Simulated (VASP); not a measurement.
# NbRu (P4/mmm) in VASP: notebook, part 2 of 2

VASP 6.6.1. Earlier steps stand in the parts before.

### 3 Single point, PBEsol

The input, INCAR:

```
SYSTEM = NbRu
PREC = Accurate
ENCUT = 520
EDIFF = 1E-6
ISMEAR = 0
SIGMA = 0.15
LREAL = .False.
LASPH = .True.
NELM = 100
ALGO = Fast
ISIF = 2
LWAVE = .False.
LCHARG = .False.
GGA = PS
NBANDS = 20
```

The input, KPOINTS:

```
regular mesh
0
Gamma
  16 16 16
  0 0 0
```

The input, POSCAR:

```
NbRu
1.0
    2.8367643203      0.0000000000      0.0000000000
    0.0000000000      2.8367643203      0.0000000000
    0.0000000000      0.0000000000      4.0111847490
Nb Ru
1 1
Direct
    0.0000000000      0.0000000000      0.0000000000
    0.5000000000      0.5000000000      0.5000000000
```

Potentials or basis: VASP PAW PBE potentials, release 64 (Nb_sv, Ru_pv).

Run with:

```console
$ cat potpaw_PBE.64/Nb_sv/POTCAR potpaw_PBE.64/Ru_pv/POTCAR > POTCAR
$ mpirun -np 1 vasp_std > vasp.out
```

Run time: 5.3 min. Hardware: 1 thread of Intel Xeon 6975P-C (Granite Rapids), shared host; peak memory 0.36 GiB.

Results (log left out):

```yaml
Free_energy: -21.1742 eV
Pressure: -11.0 GPa
Band_gap_on_the_k_mesh: zero (an odd number of electrons rules out a gap without spin polarisation)
```

Stress tensor (GPa, compression positive):
```
 -7.22   0.00   0.00
  0.00  -7.22   0.00
  0.00   0.00 -18.41
```

Levels at points of the mesh, in eV from the Fermi level:
```
           k point  band 12  band 13  band 14  band 15  band 16  band 17
(0.00, 0.00, 0.00)    -1.24    -0.86     0.61     1.48     3.86     4.48
(0.50, 0.00, 0.00)    -1.57    -1.19    -0.78    -0.07     1.47     3.00
(0.50, 0.50, 0.00)     2.02     2.35     3.83     3.83     4.04     4.04
(0.00, 0.00, 0.50)    -1.02    -0.35    -0.35     0.77     0.87     2.25
(0.50, 0.00, 0.50)    -1.27    -0.44     1.28     1.69     2.26     3.42
(0.50, 0.50, 0.50)    -1.53    -1.53    -0.38     2.02     2.53     6.23
```

Caveat: the stress differs along the axes, from -18 to -7 GPa; the PAW data sets were made with another functional, which shifts forces and pressure a little.

### 4 Single point, PBEsol

The input, INCAR:

```
PREC = Accurate
ENCUT = 520
EDIFF = 1E-7
ISMEAR = 0
SIGMA = 0.15
LREAL = False
LASPH = True
NELM = 80
ALGO = Fast
ISIF = 2
LWAVE = False
LCHARG = False
GGA = PS
NBANDS = 20
```

The input, KPOINTS:

```
Automatic mesh
0
Gamma
  16 16 16
```

The input, POSCAR:

```
NbRu
1.0
    3.3612443393      0.0000000000      0.0000000000
    0.0000000000      3.3612443393      0.0000000000
    0.0000000000      0.0000000000      2.8570576884
Nb Ru
1 1
Direct
    0.0000000000      0.0000000000      0.0000000000
    0.5000000000      0.5000000000      0.5000000000
```

Run with:

```console
$ cat potpaw_PBE.64/Nb_sv/POTCAR potpaw_PBE.64/Ru_pv/POTCAR > POTCAR
$ mpirun -np 1 vasp_std > vasp.out
```

Run time: 9.1 min. Hardware: 1 thread of Intel Xeon 6975P-C (Granite Rapids), shared host; peak memory 0.36 GiB.

The run converged. Its results:

```
Free energy            : -21.3037 eV
Pressure               : -9.1 GPa
Band gap on the k mesh : zero (an odd number of electrons rules out a gap without spin polarisation)
```

Stress tensor (GPa, compression positive):
```
-14.85   0.00   0.00
  0.00 -14.85   0.00
  0.00   0.00   2.52
```

Levels at points of the mesh, in eV from the Fermi level:
```csv
k point,band 9,band 10,band 11,band 12,band 13,band 14,band 15,band 16,band 17,band 18
"(0.00, 0.00, 0.00)",-5.40,-5.04,-2.76,-1.09,-1.09,-0.11,2.04,3.84,3.84,3.97
"(0.50, 0.00, 0.00)",-4.01,-3.43,-2.26,-1.97,-0.90,-0.39,-0.27,0.56,1.50,2.64
"(0.50, 0.50, 0.00)",-4.97,-2.13,-2.13,-0.80,-0.37,0.05,0.63,0.63,2.74,4.12
"(0.00, 0.00, 0.50)",-2.99,-2.95,-2.28,-2.28,-1.39,-1.20,-0.80,-0.80,1.61,3.33
"(0.50, 0.00, 0.50)",-5.12,-3.95,-3.93,-0.21,1.86,1.88,1.97,2.07,3.63,4.24
"(0.50, 0.50, 0.50)",-3.29,-2.87,-2.87,-2.55,-1.77,-0.16,0.63,3.12,4.16,7.94
```

Caveat: the stress differs along the axes, from -15 to 3 GPa; the PAW data sets were made with another functional, which shifts forces and pressure a little.

### 5 Single point, PBEsol

The input, INCAR:

```
SYSTEM = NbRu
  PREC = Accurate
  ENCUT = 520
  EDIFF = 1E-6
  ISMEAR = 0
  SIGMA = 0.15
  LREAL = .False.
  LASPH = .True.
  NELM = 60
  ALGO = Fast
  ISIF = 2
  LWAVE = .False.
  LCHARG = .False.
  GGA = PS
  NBANDS = 20
```

The input, KPOINTS:

```
Automatic mesh
0
Gamma
  16 16 16
  0 0 0
```

The input, POSCAR:

```
NbRu
1.0
    2.9962587160      0.0000000000      0.0000000000
    0.0000000000      2.9962587160      0.0000000000
    0.0000000000      0.0000000000      3.5955104591
Nb Ru
1 1
Direct
    0.0000000000      0.0000000000      0.0000000000
    0.5000000000      0.5000000000      0.5000000000
```

Run with:

```console
$ cat potpaw_PBE.64/Nb_sv/POTCAR potpaw_PBE.64/Ru_pv/POTCAR > POTCAR
$ mpirun -np 1 vasp_std > vasp.out
```

It took 5.4 min on 1 thread of Intel Xeon 6975P-C (Granite Rapids), shared host; peak memory 0.36 GiB.

The run converged. Its results:

```
Free energy            : -21.4023 eV
Pressure               : -10.1 GPa
Band gap on the k mesh : zero (an odd number of electrons rules out a gap without spin polarisation)
```

Stress tensor (GPa, compression positive):
```
 -7.12   0.00   0.00
  0.00  -7.12   0.00
  0.00   0.00 -15.96
```

Levels at points of the mesh, in eV from the Fermi level:
```tsv
k point	band 11	band 12	band 13	band 14	band 15	band 16
(0.00, 0.00, 0.00)	-1.93	-1.93	-0.58	0.02	1.87	3.80
(0.50, 0.00, 0.00)	-2.31	-1.64	-1.33	-1.02	-0.71	0.64
(0.50, 0.50, 0.00)	-4.32	1.00	1.75	2.50	2.50	3.36
(0.00, 0.00, 0.50)	-2.35	-1.10	-1.10	-0.19	-0.09	1.13
(0.50, 0.00, 0.50)	-2.57	-1.08	0.43	1.13	1.22	1.31
(0.50, 0.50, 0.50)	-2.71	-2.07	-2.07	-0.23	1.01	2.86
```

Caveat: the stress differs along the axes, from -16 to -7 GPa; the PAW data sets were made with another functional, which shifts forces and pressure a little.

### 6 Single point, PBEsol

The input, INCAR:

```
SYSTEM = NbRu
ALGO = Fast
EDIFF = 1E-7
ENCUT = 520
GGA = PS
ISIF = 2
ISMEAR = 0
LASPH = .True.
LCHARG = .False.
LREAL = .False.
LWAVE = .False.
NBANDS = 20
NELM = 100
PREC = Accurate
SIGMA = 0.15
```

The input, KPOINTS:

```
k-points
0
Gamma
  16 16 16
  0 0 0
```

The input, POSCAR:

```
NbRu
1.0
    3.4589280229      0.0000000000      0.0000000000
    0.0000000000      3.4589280229      0.0000000000
    0.0000000000      0.0000000000      2.6979638578
Nb Ru
1 1
Direct
    0.0000000000      0.0000000000      0.0000000000
    0.5000000000      0.5000000000      0.5000000000
```

Potentials or basis: VASP PAW PBE potentials, release 64 (Nb_sv, Ru_pv).

Run with:

```console
$ cat potpaw_PBE.64/Nb_sv/POTCAR potpaw_PBE.64/Ru_pv/POTCAR > POTCAR
$ mpirun -np 1 vasp_std > vasp.out
```

It took 7.1 min on 1 thread of Intel Xeon 6975P-C (Granite Rapids), shared host; peak memory 0.35 GiB.

The run converged. Its results:

```yaml
Free_energy: -20.9980 eV
Pressure: -6.2 GPa
Band_gap_on_the_k_mesh: zero (an odd number of electrons rules out a gap without spin polarisation)
```

Stress tensor (GPa, compression positive):
```
-17.59   0.00   0.00
  0.00 -17.59   0.00
  0.00   0.00  16.56
```

Levels at points of the mesh, in eV from the Fermi level:
| k point | band 10 | band 11 | band 12 | band 13 | band 14 | band 15 | band 16 | band 17 | band 18 | band 19 |
| --- | --- | --- | --- | --- | --- | --- | --- | --- | --- | --- |
| (0.00, 0.00, 0.00) | -4.81 | -2.98 | -0.80 | -0.34 | -0.34 | 2.46 | 4.24 | 4.25 | 4.25 | 6.75 |
| (0.50, 0.00, 0.00) | -3.36 | -2.35 | -1.88 | -0.34 | -0.17 | 0.19 | 0.34 | 2.53 | 2.92 | 3.35 |
| (0.50, 0.50, 0.00) | -1.35 | -1.10 | -1.10 | -0.65 | -0.43 | 0.45 | 0.45 | 2.49 | 4.44 | 4.44 |
| (0.00, 0.00, 0.50) | -2.46 | -2.46 | -2.35 | -1.16 | -1.16 | -1.08 | -0.86 | 1.67 | 4.66 | 8.36 |
| (0.50, 0.00, 0.50) | -3.93 | -3.91 | -0.17 | 2.10 | 2.38 | 2.71 | 2.72 | 3.34 | 4.29 | 5.19 |
| (0.50, 0.50, 0.50) | -2.93 | -2.93 | -2.11 | -1.19 | -0.08 | 0.92 | 3.10 | 4.40 | 8.91 | 10.50 |

Caveat: the stress differs along the axes, from -18 to 17 GPa; the PAW data sets were made with another functional, which shifts forces and pressure a little.

### 7 Single point, PBEsol

The input, INCAR:

```
SYSTEM = NbRu
  PREC = Accurate
  ENCUT = 520
  EDIFF = 1E-7
  ISMEAR = 0
  SIGMA = 0.15
  LREAL = .FALSE.
  LASPH = .TRUE.
  NELM = 80
  ALGO = Fast
  ISIF = 2
  LWAVE = .FALSE.
  LCHARG = .FALSE.
  GGA = PS
  NBANDS = 20
```

The input, KPOINTS:

```
Automatic mesh
0
G
  16 16 16
  0 0 0
```

The input, POSCAR:

```
NbRu
1.0
    2.9173728814      0.0000000000      0.0000000000
    0.0000000000      2.9173728814      0.0000000000
    0.0000000000      0.0000000000      3.7925847458
Nb Ru
1 1
Direct
    0.0000000000      0.0000000000      0.0000000000
    0.5000000000      0.5000000000      0.5000000000
```

Run with:

```console
$ cat potpaw_PBE.64/Nb_sv/POTCAR potpaw_PBE.64/Ru_pv/POTCAR > POTCAR
$ mpirun -np 1 vasp_std > vasp.out
```

Run time: 6 min. Hardware: 1 thread of Intel Xeon 6975P-C (Granite Rapids), shared host; peak memory 0.36 GiB.

Results (log left out):

| Item | Value |
| --- | --- |
| Free energy | -21.2882 eV |
| Pressure | -10.3 GPa |
| Band gap on the k mesh | zero (an odd number of electrons rules out a gap without spin polarisation) |

Stress tensor (GPa, compression positive):
```
 -6.96   0.00   0.00
  0.00  -6.96   0.00
  0.00   0.00 -17.08
```

Levels at points of the mesh, in eV from the Fermi level:
```tsv
k point	band 12	band 13	band 14	band 15	band 16	band 17
(0.00, 0.00, 0.00)	-1.57	-0.34	0.11	1.88	4.18	4.33
(0.50, 0.00, 0.00)	-1.35	-1.24	-0.97	-0.35	1.10	2.58
(0.50, 0.50, 0.00)	1.57	2.23	3.21	3.21	4.01	4.29
(0.00, 0.00, 0.50)	-0.66	-0.66	-0.57	0.41	1.59	1.74
(0.50, 0.00, 0.50)	-1.40	0.03	1.25	1.54	1.82	3.62
(0.50, 0.50, 0.50)	-1.73	-1.73	-0.26	1.58	2.72	5.47
```

Caveat: the stress differs along the axes, from -17 to -7 GPa; the PAW data sets were made with another functional, which shifts forces and pressure a little.

### 8 The runs side by side

| cell | further INCAR settings | gap on the mesh (eV) | pressure (GPa) |
| --- | --- | --- | --- |
| a = 3.574, b = 3.574, c = 2.527 Å, 2 atoms | ALGO = Fast; EDIFF = 1e-06; NBANDS = 20 | none | 0.3 |
| a = 2.837, b = 2.837, c = 4.011 Å, 2 atoms | ALGO = Fast; EDIFF = 1e-06; NBANDS = 20 | none | -11.0 |
| a = 3.361, b = 3.361, c = 2.857 Å, 2 atoms | ALGO = Fast; EDIFF = 1e-07; NBANDS = 20 | none | -9.1 |
| a = 2.996, b = 2.996, c = 3.596 Å, 2 atoms | ALGO = Fast; EDIFF = 1e-06; NBANDS = 20 | none | -10.1 |
| a = 3.459, b = 3.459, c = 2.698 Å, 2 atoms | ALGO = Fast; EDIFF = 1e-07; NBANDS = 20 | none | -6.2 |
| a = 2.917, b = 2.917, c = 3.793 Å, 2 atoms | ALGO = Fast; EDIFF = 1e-07; NBANDS = 20 | none | -10.3 |

Alike in all rows: task single point; level PBEsol; potentials or basis VASP PAW PBE potentials, release 64 (Nb_sv, Ru_pv); no spin polarisation; k mesh 16 × 16 × 16; cutoff (eV) 520; smearing gaussian 0.15 eV.

Caveats: the PAW data sets were made with another functional, which shifts forces and pressure a little; the stress differs along the axes, from -12 to 25 GPa (at least some runs); the stress differs along the axes, from -18 to -7 GPa (at least some runs); the stress differs along the axes, from -15 to 3 GPa (at least some runs); the stress differs along the axes, from -16 to -7 GPa (at least some runs); the stress differs along the axes, from -18 to 17 GPa (at least some runs); the stress differs along the axes, from -17 to -7 GPa (at least some runs).

Absolute energies hang on the potentials; compare differences alone.
